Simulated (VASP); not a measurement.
The system is Mg2Ti.

```xyz
6
Lattice="5.3213 0.0000 0.0000 -2.6607 4.6084 0.0000 0.0000 0.0000 5.0854" Properties=species:S:1:pos:R:3 pbc="T T T"
Ti    0.0000    3.0723    2.5427
Ti    2.6607    1.5361    2.5427
Mg    0.0000    0.0000    2.5427
Mg   -1.7493    3.0298    0.0000
Mg    0.9114    1.5786    0.0000
Mg    3.4985    0.0000    0.0000
```

The cell comes from a database or a generator and needn't be the stable form of this composition.

| Property | Result |
| --- | --- |
| Program | VASP 6.6.1 |
| Task | single point |
| Functional | PBE |
| Potentials or basis | VASP PAW PBE potentials, release 64 (Ti_sv, Mg) |
| Cutoff | 520 eV |
| k mesh | 6 × 6 × 5 |
| Occupations | fermi-dirac, width 0.05 eV |
| Spin | no spin polarisation |

On this cell: pressure -1.1 GPa; largest force 0.008 eV/Å; band gap on the k mesh none (metal or under the smearing width).

The same run follows on a disturbed copy (atoms moved at random, drawn with an rms of 0.05 Å):

```
Ti Mg
1.0
     5.32135    0.00000    0.00000
    -2.66067    4.60842    0.00000
     0.00000    0.00000    5.08543
Ti Mg
2 4
Direct
  0.32951 0.66312 0.50240
  0.65227 0.32737 0.49250
  0.99883 0.00910 0.49793
  0.00324 0.66352 0.99974
  0.34374 0.34608 0.00511
  0.65287 0.99694 0.00088
```

Question: What does the disturbed cell give?

Answer: The energy (extrapolated to zero smearing) moves by +3.3 meV/atom; pressure -1.0 GPa; largest force 0.310 eV/Å; band gap on the k mesh none (metal or under the smearing width).

Forces in eV/Å, atoms in the order of the input:
```
Ti   0.063  0.125 -0.120
Ti   0.047  0.120  0.282
Mg  -0.020 -0.217  0.068
Mg  -0.078 -0.094 -0.028
Mg  -0.050 -0.042 -0.146
Mg   0.038  0.109 -0.057
```

Stress tensor (GPa, compression positive):
```
-0.65 -0.10  0.05
-0.10 -1.19  0.05
 0.05  0.05 -1.15
```

Cost: of two timed runs behind this (PBE single point; inputs of 6 atoms), the shorter needed 2.9 min of wall time and the longer 11 min, on one MPI rank of AMD EPYC 7571. Launch command: `mpirun -np 1 vasp_std > vasp.out`. The hosts were shared with other jobs.
